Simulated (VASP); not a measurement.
# LiBH4 (F-43m) in VASP: further runs

LiBH4 is run at these levels: r2SCAN+D4; tasks: single point.

Program: VASP 6.6.1. These are calculated values, not measurements. Logs are shortened: lines on timing, memory, paths and dates and some standing lists are left out, and cuts for length are marked.

## 1. The cell of the first run

Symmetry: F-43m, No. 216, cubic system. The conventional cell has a = 5.633 Å, b = 5.633 Å, c = 5.633 Å, α = 90.00°, β = 90.00°, γ = 90.00°. Li (site symmetry -43m) has 12 H at 2.34 Å and 6 B at 2.82 Å within 3.1 Å. B (site symmetry -43m) has 4 H at 1.20 Å within 1.6 Å. Within 1.6 Å of H (site symmetry 3m) lie 1 B at 1.20 Å.

## 2. Single point, r2SCAN+D4

File POSCAR:

```
LiBH4
1.0
    0.0000000000      2.8167288775      2.8167288775
    2.8167288775      0.0000000000      2.8167288775
    2.8167288775      2.8167288775      0.0000000000
Li B H
1 1 4
Direct
    0.0000000000      0.0000000000      0.0000000000
    0.5000000000      0.5000000000      0.5000000000
    0.3767870000      0.3767870000      0.3767870000
    0.8696400000      0.3767870000      0.3767870000
    0.3767870000      0.3767870000      0.8696400000
    0.3767870000      0.8696400000      0.3767870000
```

File INCAR.step1:

```
PREC = Accurate ; ENCUT = 830
ISMEAR = 0 ; SIGMA = 0.01
LREAL = F ; LASPH = T
NELM = 120 ; NBANDS = 14
GGA = PE ; ALGO = Normal
EDIFF = 1E-5 ; LWAVE = T
LCHARG = F ; GGA_COMPAT = F
```

File INCAR.step2:

```
PREC = Accurate ; ENCUT = 830
EDIFF = 1E-6 ; ISMEAR = 0
SIGMA = 0.01 ; LREAL = F
LASPH = T ; NELM = 120
ALGO = Normal ; ISIF = 2
LWAVE = F ; LCHARG = T
METAGGA = R2SCAN ; LMIXTAU = T
IVDW = 13 ; VDW_S6 = 1.0
VDW_S8 = 0.6018749 ; VDW_A1 = 0.51559235
VDW_A2 = 5.77342911 ; LELF = T
LVHAR = T ; NBANDS = 14
ISTART = 1 ; GGA_COMPAT = F
```

File KPOINTS:

```
regular mesh
0
Gamma
  5 5 5
```

Potentials or basis: VASP PAW PBE potentials, release 64 (Li_sv, B, H).

Command:

```
$ cat potpaw_PBE.64/Li_sv/POTCAR potpaw_PBE.64/B/POTCAR potpaw_PBE.64/H/POTCAR > POTCAR
$ cp INCAR.step1 INCAR
$ mpirun -np 1 vasp_std > vasp.out
$ cp INCAR.step2 INCAR
$ mpirun -np 1 vasp_std > vasp.out
```

OUTCAR:

```text
PREC = Accurate
   ENCUT = 830
   EDIFF = 1E-6
   ISMEAR = 0
   LREAL = F
   LASPH = T
   NELM = 120
   ISIF = 2
   METAGGA = R2SCAN
   IVDW = 13
   ISTART = 1

 ion  position               nearest neighbor table
   1  0.000  0.000  0.000-
   2  0.500  0.500  0.500-   3 1.20   4 1.20   5 1.20   6 1.20
   3  0.377  0.377  0.377-   2 1.20
   4  0.870  0.377  0.377-   2 1.20
   5  0.377  0.377  0.870-   2 1.20
   6  0.377  0.870  0.377-   2 1.20

  LATTYP: Found a face centered cubic cell.
 ALAT       =     5.6334577550

  Lattice vectors:

 A1 = (   0.0000000000,   2.8167288775,   2.8167288775)
 A2 = (   2.8167288775,   0.0000000000,   2.8167288775)
 A3 = (   2.8167288775,   2.8167288775,   0.0000000000)

Analysis of symmetry for initial positions (statically):
=====================================================================
 Subroutine PRICEL returns:
 Original cell was already a primitive cell.

 Routine SETGRP: Setting up the symmetry group for a
 face centered cubic supercell.

 Subroutine GETGRP returns: Found 24 space group operations
 (whereof 24 operations were pure point group operations)
 out of a pool of 48 trial point group operations.

The static configuration has the point symmetry T_d .

Analysis of symmetry for dynamics (positions and initial velocities):
=====================================================================
 Subroutine PRICEL returns:
 Original cell was already a primitive cell.

 Routine SETGRP: Setting up the symmetry group for a
 face centered cubic supercell.

 Subroutine GETGRP returns: Found 24 space group operations
 (whereof 24 operations were pure point group operations)
 out of a pool of 48 trial point group operations.

The dynamic configuration has the point symmetry T_d .

 Subroutine INISYM returns: Found 24 space group operations
 (whereof 24 operations are pure point group operations),
 and found     1 'primitive' translations

----------------------------------------------------------------------------------------

                                     Primitive cell

  volume of cell :      44.6956

  direct lattice vectors                    reciprocal lattice vectors
     0.000000000  2.816728878  2.816728878    -0.177510872  0.177510872  0.177510872
     2.816728878  0.000000000  2.816728878     0.177510872 -0.177510872  0.177510872
     2.816728878  2.816728878  0.000000000     0.177510872  0.177510872 -0.177510872

  length of vectors
     3.983456180  3.983456180  3.983456180     0.307457850  0.307457850  0.307457850

  position of ions in fractional coordinates (direct lattice)
     0.000000000  0.000000000  0.000000000
     0.500000000  0.500000000  0.500000000
     0.376787000  0.376787000  0.376787000
     0.869640000  0.376787000  0.376787000
     0.376787000  0.376787000  0.869640000
     0.376787000  0.869640000  0.376787000

  ion indices of the primitive-cell ions
   primitive index   ion index
                 1           1
                 2           2
                 3           3
                 4           4
                 5           5
                 6           6

----------------------------------------------------------------------------------------

 KPOINTS: regular mesh

Automatic generation of k-mesh.
 Grid dimensions read from file:
 generate k-points for:    5    5    5

 Generating k-lattice:

  Cartesian coordinates                     Fractional coordinates (reciprocal lattice)
    -0.035502174  0.035502174  0.035502174     0.200000000  0.000000000  0.000000000
     0.035502174 -0.035502174  0.035502174     0.000000000  0.200000000  0.000000000
     0.035502174  0.035502174 -0.035502174     0.000000000  0.000000000  0.200000000

  Length of vectors
     0.061491570  0.061491570  0.061491570

  Shift w.r.t. Gamma in fractional coordinates (k-lattice)
     0.000000000  0.000000000  0.000000000

 Subroutine IBZKPT returns following result:
 ===========================================

 Found     10 irreducible k-points:

 Following reciprocal coordinates:
            Coordinates               Weight
  0.000000  0.000000  0.000000      1.000000
  0.200000  0.000000  0.000000      8.000000
  0.400000  0.000000  0.000000      8.000000
  0.200000  0.200000  0.000000      6.000000
  0.400000  0.200000  0.000000     24.000000
 -0.400000  0.200000  0.000000     24.000000
 -0.200000  0.200000  0.000000     12.000000
  0.400000  0.400000  0.000000      6.000000
 -0.400000  0.400000  0.000000     12.000000
 -0.400000  0.400000  0.200000     24.000000
   k-points           NKPTS =     10   k-points in BZ     NKDIM =     10   number of bands    NBANDS=     14
   number of dos      NEDOS =    301   number of ions     NIONS =      6
   total plane-waves  NPLWV =  64000
   dimension x,y,z NGX =    40 NGY =   40 NGZ =   40
   dimension x,y,z NGXF=    80 NGYF=   80 NGZF=   80
   ions per type =               1   1   4
   NGX,Y,Z   is equivalent  to a cutoff of  16.69, 16.69, 16.69 a.u.
   NGXF,Y,Z  is equivalent  to a cutoff of  33.39, 33.39, 33.39 a.u.
 SYSTEM =  unknown system
   PREC   = accura    normal or accurate (medium, high low for compatibility)
   ISTART =      1    job   : 0-new  1-cont  2-samecut
   ICHARG =      0    charge: 1-file 2-atom 10-const
   ISPIN  =      1    spin polarized calculation?
   LNONCOLLINEAR =      F non collinear calculations
   LSORBIT =      F    spin-orbit coupling
   LASPH  =      T    aspherical Exc in radial PAW
   ENCUT  =  830.0 eV  61.00 Ry    7.81 a.u.   9.36  9.36  9.36*2*pi/ulx,y,z
   NELM   =    120;   NELMIN=  2; NELMDL=  0     # of ELM steps
   EDIFF  = 0.1E-05   stopping-criterion for ELM
   LREAL  =      F    real-space projection
   EDIFFG = 0.1E-04   stopping-criterion for IOM
   NSW    =      0    number of steps for IOM
   IBRION =     -1    ionic relax: 0-MD 1-quasi-New 2-CG
   NFREE  =      0    steps in history (QN), initial steepest desc. (CG)
   ISIF   =      2    stress and relaxation
   ISYM   =      2    0-nonsym 1-usesym 2-fastsym
   POTIM  = 0.5000    time-step for ionic-motion
   TEBEG  =    0.0;   TEEND  =   0.0 temperature during run
   PSTRESS=    0.0 pullay stress
   NELECT =      10.0000    total number of electrons
   NUPDOWN=      -1.0000    fix difference up-down
   EMIN   =  10.00;   EMAX   =-10.00  energy-range for DOS
   EFERMI =   0.00;   METHOD = LEGACY
   ISMEAR =     0;   SIGMA  =   0.01  broadening in eV -4-tet -1-fermi 0-gaus
   EFERMI_NEDOS =   21; number of points for ismear=-14 and -15
   IALGO  =     38    algorithm
   IMIX   =      4    mixing-type and parameters
     AMIX     =   0.40;   BMIX     =  1.00
     AMIX_MAG =   1.60;   BMIX_MAG =  1.00
  volume/ion in A,a.u.               =       7.45        50.27
  Fermi-wavevector in a.u.,A,eV,Ry     =   0.993848  1.878100 13.438924  0.987733
  Thomas-Fermi vector in A             =   2.125758
   LORBIT       =      0    0 simple, 1 ext, 2 COOP (PROOUT), +10 PAW based schemes
   METAGGA = R2SCAN    functional components
   LHFCALC =     F    Hartree Fock is set to
   AEXX    =    0.0000 exact exchange contribution
   IVDW    =    13    specifies the selected vdW correction
   LEPSILON=     F    determine dielectric tensor
   LRPA    =     F    only Hartree local field effects (RPA)
 non-spin polarized calculation
 Gauss-broadening in eV      SIGMA  =   0.01
  energy-cutoff  :      830.00
  volume of cell :       44.70
 maximum number of plane-waves:      2446
 NGX is ok and might be reduce to    40
   NGX = 19   NGY = 19   NGZ = 19

 number of electron      10.0000002 magnetization

 Free energy of the ion-electron system (eV)
  ---------------------------------------------------
  ext. energy  EPLUGINS =         0.00000000
  ---------------------------------------------------
  free energy    TOTEN  =       -25.40680019 eV

  energy without entropy =      -25.40680019  energy(sigma->0) =      -25.40680019

 E-fermi :  -2.2421     XC(G=0):  -8.5683

 val. band max:       -2.3409901149   @ k =   0.0000   0.0000   0.0000
 cond. band min:       4.5550861878   @ k =   0.4000   0.4000   0.0000
 fundamental gap:      6.8960763027
 Fermi energy:        -2.2421102425

 k-point     1 :       0.0000    0.0000    0.0000
  band No.  band energies     occupation
      1     -47.8674      2.00000
      2     -10.6652      2.00000
      3      -2.3410      2.00000
      4      -2.3410      2.00000
      5      -2.3410      2.00000
      6       6.1277      0.00000
      7       7.3689      0.00000
      8       7.3689      0.00000
      9       7.3690      0.00000
     10       9.5006      0.00000
     11      11.5431      0.00000
     12      11.5431      0.00000
     13      11.5431      0.00000
     14      13.0575      0.00000

 k-point     2 :       0.2000    0.0000    0.0000
  band No.  band energies     occupation
      1     -47.8672      2.00000
      2     -10.3196      2.00000
      3      -3.4702      2.00000
      4      -2.4613      2.00000
      5      -2.4613      2.00000
      6       5.6927      0.00000
      7       7.4652      0.00000
      8       7.5697      0.00000
      9       7.5698      0.00000
     10      10.4244      0.00000
     11      10.4244      0.00000
     12      10.7128      0.00000
     13      13.5604      0.00000
     14      16.0618      0.00000
[... 105 lines left out ...]
      1     -47.8665      2.00000
      2      -8.6745      2.00000
      3      -5.9263      2.00000
      4      -3.6707      2.00000
      5      -3.2100      2.00000
      6       4.9952      0.00000
      7       6.4664      0.00000
      8       8.9232      0.00000
      9       9.5256      0.00000
     10      10.7056      0.00000
     11      12.5346      0.00000
     12      14.0054      0.00000
     13      16.7931      0.00000
     14      18.0175      0.00000

 k-point    10 :      -0.4000    0.4000    0.2000
  band No.  band energies     occupation
      1     -47.8666      2.00000
      2      -8.8770      2.00000
      3      -5.6328      2.00000
      4      -3.6711      2.00000
      5      -3.1742      2.00000
      6       5.8739      0.00000
      7       6.8133      0.00000
      8       7.3523      0.00000
      9       9.1785      0.00000
     10      10.9110      0.00000
     11      12.4166      0.00000
     12      13.9471      0.00000
     13      16.1329      0.00000
     14      17.6124      0.00000

------------------------ aborting loop because EDIFF is reached ----------------------------------------

  DFT-D4 for vdW energy calculation

  Edisp (eV):   -0.19049

  FORCE on cell =-STRESS in cart. coord.  units (eV):
  Direction    XX          YY          ZZ          XY          YZ          ZX
  --------------------------------------------------------------------------------------
  -------------------------------------------------------------------------------------
  Total       0.34234     0.34234     0.34234     0.00000     0.00000     0.00000
  in kB      12.27149    12.27149    12.27149     0.00000     0.00000     0.00000
  external pressure =       12.27 kB  Pullay stress =        0.00 kB

 VOLUME and BASIS-vectors are now :
 -----------------------------------------------------------------------------
  energy-cutoff  :      830.00
  volume of cell :       44.70
      direct lattice vectors                 reciprocal lattice vectors
     0.000000000  2.816728878  2.816728878    -0.177510872  0.177510872  0.177510872
     2.816728878  0.000000000  2.816728878     0.177510872 -0.177510872  0.177510872
     2.816728878  2.816728878  0.000000000     0.177510872  0.177510872 -0.177510872

 POSITION                                       TOTAL-FORCE (eV/Angst)
 -----------------------------------------------------------------------------------
      0.00000      0.00000      0.00000        -0.000000     -0.000000     -0.000000
      2.81673      2.81673      2.81673        -0.000000     -0.000000     -0.000000
      2.12261      2.12261      2.12261        -0.072061     -0.072061     -0.072061
      2.12261      3.51085      3.51085        -0.072061      0.072061      0.072061
      3.51085      3.51085      2.12261         0.072061      0.072061     -0.072061
      3.51085      2.12261      3.51085         0.072061     -0.072061      0.072061
 -----------------------------------------------------------------------------------
    total drift:                               -0.000307     -0.000307     -0.000307

  FREE ENERGIE OF THE ION-ELECTRON SYSTEM (eV)
  ---------------------------------------------------
  free  energy   TOTEN  =       -25.5972932584 eV

  energy  without entropy=      -25.5972932584  energy(sigma->0) =      -25.59729326
```

Wall time 2.1 min (1 thread of Intel Xeon 8481C, shared host); peak memory 0.25 GiB.

What came out:

```
Free energy                : -25.5973 eV
Pressure                   : 1.2 GPa
Largest force              : 0.125 eV/Å
Band gap on the k mesh     : 6.90 eV (least direct gap 7.28 eV)
Dispersion energy per atom : -0.032 eV
```

Forces in eV/Å, atoms in the order of the input:
```
Li   0.000  0.000  0.000
B    0.000  0.000  0.000
H   -0.072 -0.072 -0.072
H   -0.072  0.072  0.072
H    0.072  0.072 -0.072
H    0.072 -0.072  0.072
```

Caveat: the PAW data sets were made with another functional, which shifts forces and pressure a little; an odd mesh through Γ misses points on the zone boundary, where band edges can lie.

## 3. Single point, r2SCAN+D4

This run uses another cell than the first one, of 7.14 Å³/atom.

Changes to POSCAR since step 2:

```diff
@@ -2,5 +2,5 @@
 1.0
-    0.0000000000      2.8167288775      2.8167288775
-    2.8167288775      0.0000000000      2.8167288775
-    2.8167288775      2.8167288775      0.0000000000
+    0.0000000000      2.7770513547      2.7770513547
+    2.7770513547      0.0000000000      2.7770513547
+    2.7770513547      2.7770513547      0.0000000000
 Li B H
```

File INCAR.step1:

```
SYSTEM = LiBH4
PREC = Accurate
ENCUT = 830
ISMEAR = 0
SIGMA = 0.01
LREAL = .FALSE.
LASPH = .TRUE.
NELM = 120
NBANDS = 14
GGA = PE
ALGO = Normal
EDIFF = 1E-5
LWAVE = .TRUE.
LCHARG = .FALSE.
GGA_COMPAT = .FALSE.
```

File INCAR.step2:

```
SYSTEM = LiBH4
PREC = Accurate
ENCUT = 830
EDIFF = 1E-6
ISMEAR = 0
SIGMA = 0.01
LREAL = .FALSE.
LASPH = .TRUE.
NELM = 120
ALGO = Normal
ISIF = 2
LWAVE = .FALSE.
LCHARG = .TRUE.
METAGGA = R2SCAN
LMIXTAU = .TRUE.
IVDW = 13
VDW_S6 = 1.0
VDW_S8 = 0.6018749
VDW_A1 = 0.51559235
VDW_A2 = 5.77342911
LELF = .TRUE.
LVHAR = .TRUE.
NBANDS = 14
ISTART = 1
GGA_COMPAT = .FALSE.
```

File KPOINTS:

```
Automatic mesh
0
G
  5 5 5
  0 0 0
```

Potentials or basis: VASP PAW PBE potentials, release 64 (Li_sv, B, H).

Command:

```
$ cat potpaw_PBE.64/Li_sv/POTCAR potpaw_PBE.64/B/POTCAR potpaw_PBE.64/H/POTCAR > POTCAR
$ cp INCAR.step1 INCAR
$ mpirun -np 1 vasp_std > vasp.out
$ cp INCAR.step2 INCAR
$ mpirun -np 1 vasp_std > vasp.out
```

OUTCAR:

```text
SYSTEM = LiBH4
   PREC = Accurate
   ENCUT = 830
   EDIFF = 1E-6
   ISMEAR = 0
   LREAL = .FALSE.
   LASPH = .TRUE.
   NELM = 120
   ISIF = 2
   METAGGA = R2SCAN
   IVDW = 13
   ISTART = 1

 ion  position               nearest neighbor table
   1  0.000  0.000  0.000-
   2  0.500  0.500  0.500-   3 1.19   4 1.19   5 1.19   6 1.19
   3  0.377  0.377  0.377-   2 1.19
   4  0.870  0.377  0.377-   2 1.19
[... 365 lines left out ...]
  --------------------------------------------------------------------------------------
  -------------------------------------------------------------------------------------
  Total       1.08950     1.08950     1.08950     0.00000     0.00000    -0.00000
  in kB      40.75250    40.75250    40.75250     0.00000     0.00000    -0.00000
  external pressure =       40.75 kB  Pullay stress =        0.00 kB

 VOLUME and BASIS-vectors are now :
 -----------------------------------------------------------------------------
  energy-cutoff  :      830.00
  volume of cell :       42.83
      direct lattice vectors                 reciprocal lattice vectors
     0.000000000  2.777051355  2.777051355    -0.180047085  0.180047085  0.180047085
     2.777051355  0.000000000  2.777051355     0.180047085 -0.180047085  0.180047085
     2.777051355  2.777051355  0.000000000     0.180047085  0.180047085 -0.180047085

 POSITION                                       TOTAL-FORCE (eV/Angst)
 -----------------------------------------------------------------------------------
      0.00000      0.00000      0.00000        -0.000000     -0.000000     -0.000000
      2.77705      2.77705      2.77705        -0.000000     -0.000000     -0.000000
      2.09271      2.09271      2.09271        -0.264763     -0.264763     -0.264763
      2.09271      3.46139      3.46139        -0.264763      0.264763      0.264763
      3.46139      3.46139      2.09271         0.264763      0.264763     -0.264763
      3.46139      2.09271      3.46139         0.264763     -0.264763      0.264763
 -----------------------------------------------------------------------------------
    total drift:                               -0.000306     -0.000306     -0.000306

  FREE ENERGIE OF THE ION-ELECTRON SYSTEM (eV)
  ---------------------------------------------------
  free  energy   TOTEN  =       -25.5668721465 eV

  energy  without entropy=      -25.5668721465  energy(sigma->0) =      -25.56687215
```

OSZICAR.step1:

```text
N       E                     dE             d eps       ncg     rms          rms(c)
DAV:   1     0.149864206158E+02    0.14986E+02   -0.55311E+03   280   0.916E+02
DAV:   2    -0.242955340071E+02   -0.39282E+02   -0.37684E+02   340   0.148E+02
DAV:   3    -0.263841037016E+02   -0.20886E+01   -0.20787E+01   406   0.285E+01
DAV:   4    -0.264435018857E+02   -0.59398E-01   -0.59394E-01   342   0.433E+00
DAV:   5    -0.264443244072E+02   -0.82252E-03   -0.82252E-03   400   0.415E-01    0.802E+00
DAV:   6    -0.242094534415E+02    0.22349E+01   -0.26674E+00   334   0.707E+00    0.414E+00
DAV:   7    -0.237249106915E+02    0.48454E+00   -0.11633E+00   366   0.471E+00    0.130E+00
DAV:   8    -0.237060563111E+02    0.18854E-01   -0.79563E-02   384   0.179E+00    0.205E-01
DAV:   9    -0.237098543433E+02   -0.37980E-02   -0.96802E-03   428   0.597E-01    0.145E-01
DAV:  10    -0.237098523582E+02    0.19851E-05   -0.11622E-03   352   0.157E-01    0.250E-02
DAV:  11    -0.237099036579E+02   -0.51300E-04   -0.10398E-04   340   0.646E-02    0.135E-02
DAV:  12    -0.237099047064E+02   -0.10485E-05   -0.97214E-06   352   0.194E-02
   1 F= -.23709905E+02 E0= -.23709905E+02  d E =-.962098E-86
```

Wall time 83 s (1 thread of Intel Xeon 8481C, shared host); peak memory 0.25 GiB.

Results:

| Property | Result |
| --- | --- |
| Free energy | -25.5669 eV |
| Pressure | 4.1 GPa |
| Largest force | 0.459 eV/Å |
| Band gap on the k mesh | 6.94 eV (least direct gap 7.42 eV) |
| Dispersion energy per atom | -0.033 eV |

Forces on the atoms (eV/Å):
```
Li   0.000  0.000  0.000
B    0.000  0.000  0.000
H   -0.265 -0.265 -0.265
H   -0.265  0.265  0.265
H    0.265  0.265 -0.265
H    0.265 -0.265  0.265
```

Levels at points of the mesh, in eV from the valence-band top:
```
           k point  band 1  band 2  band 3  band 4  band 5  band 6  band 7  band 8  band 9  band 10
(0.00, 0.00, 0.00)  -45.44   -8.53    0.00    0.00    0.00    8.80    9.86    9.86    9.86    12.06
```

Caveat: the cell stands under pressure; the PAW data sets were made with another functional, which shifts forces and pressure a little; an odd mesh through Γ misses points on the zone boundary, where band edges can lie.
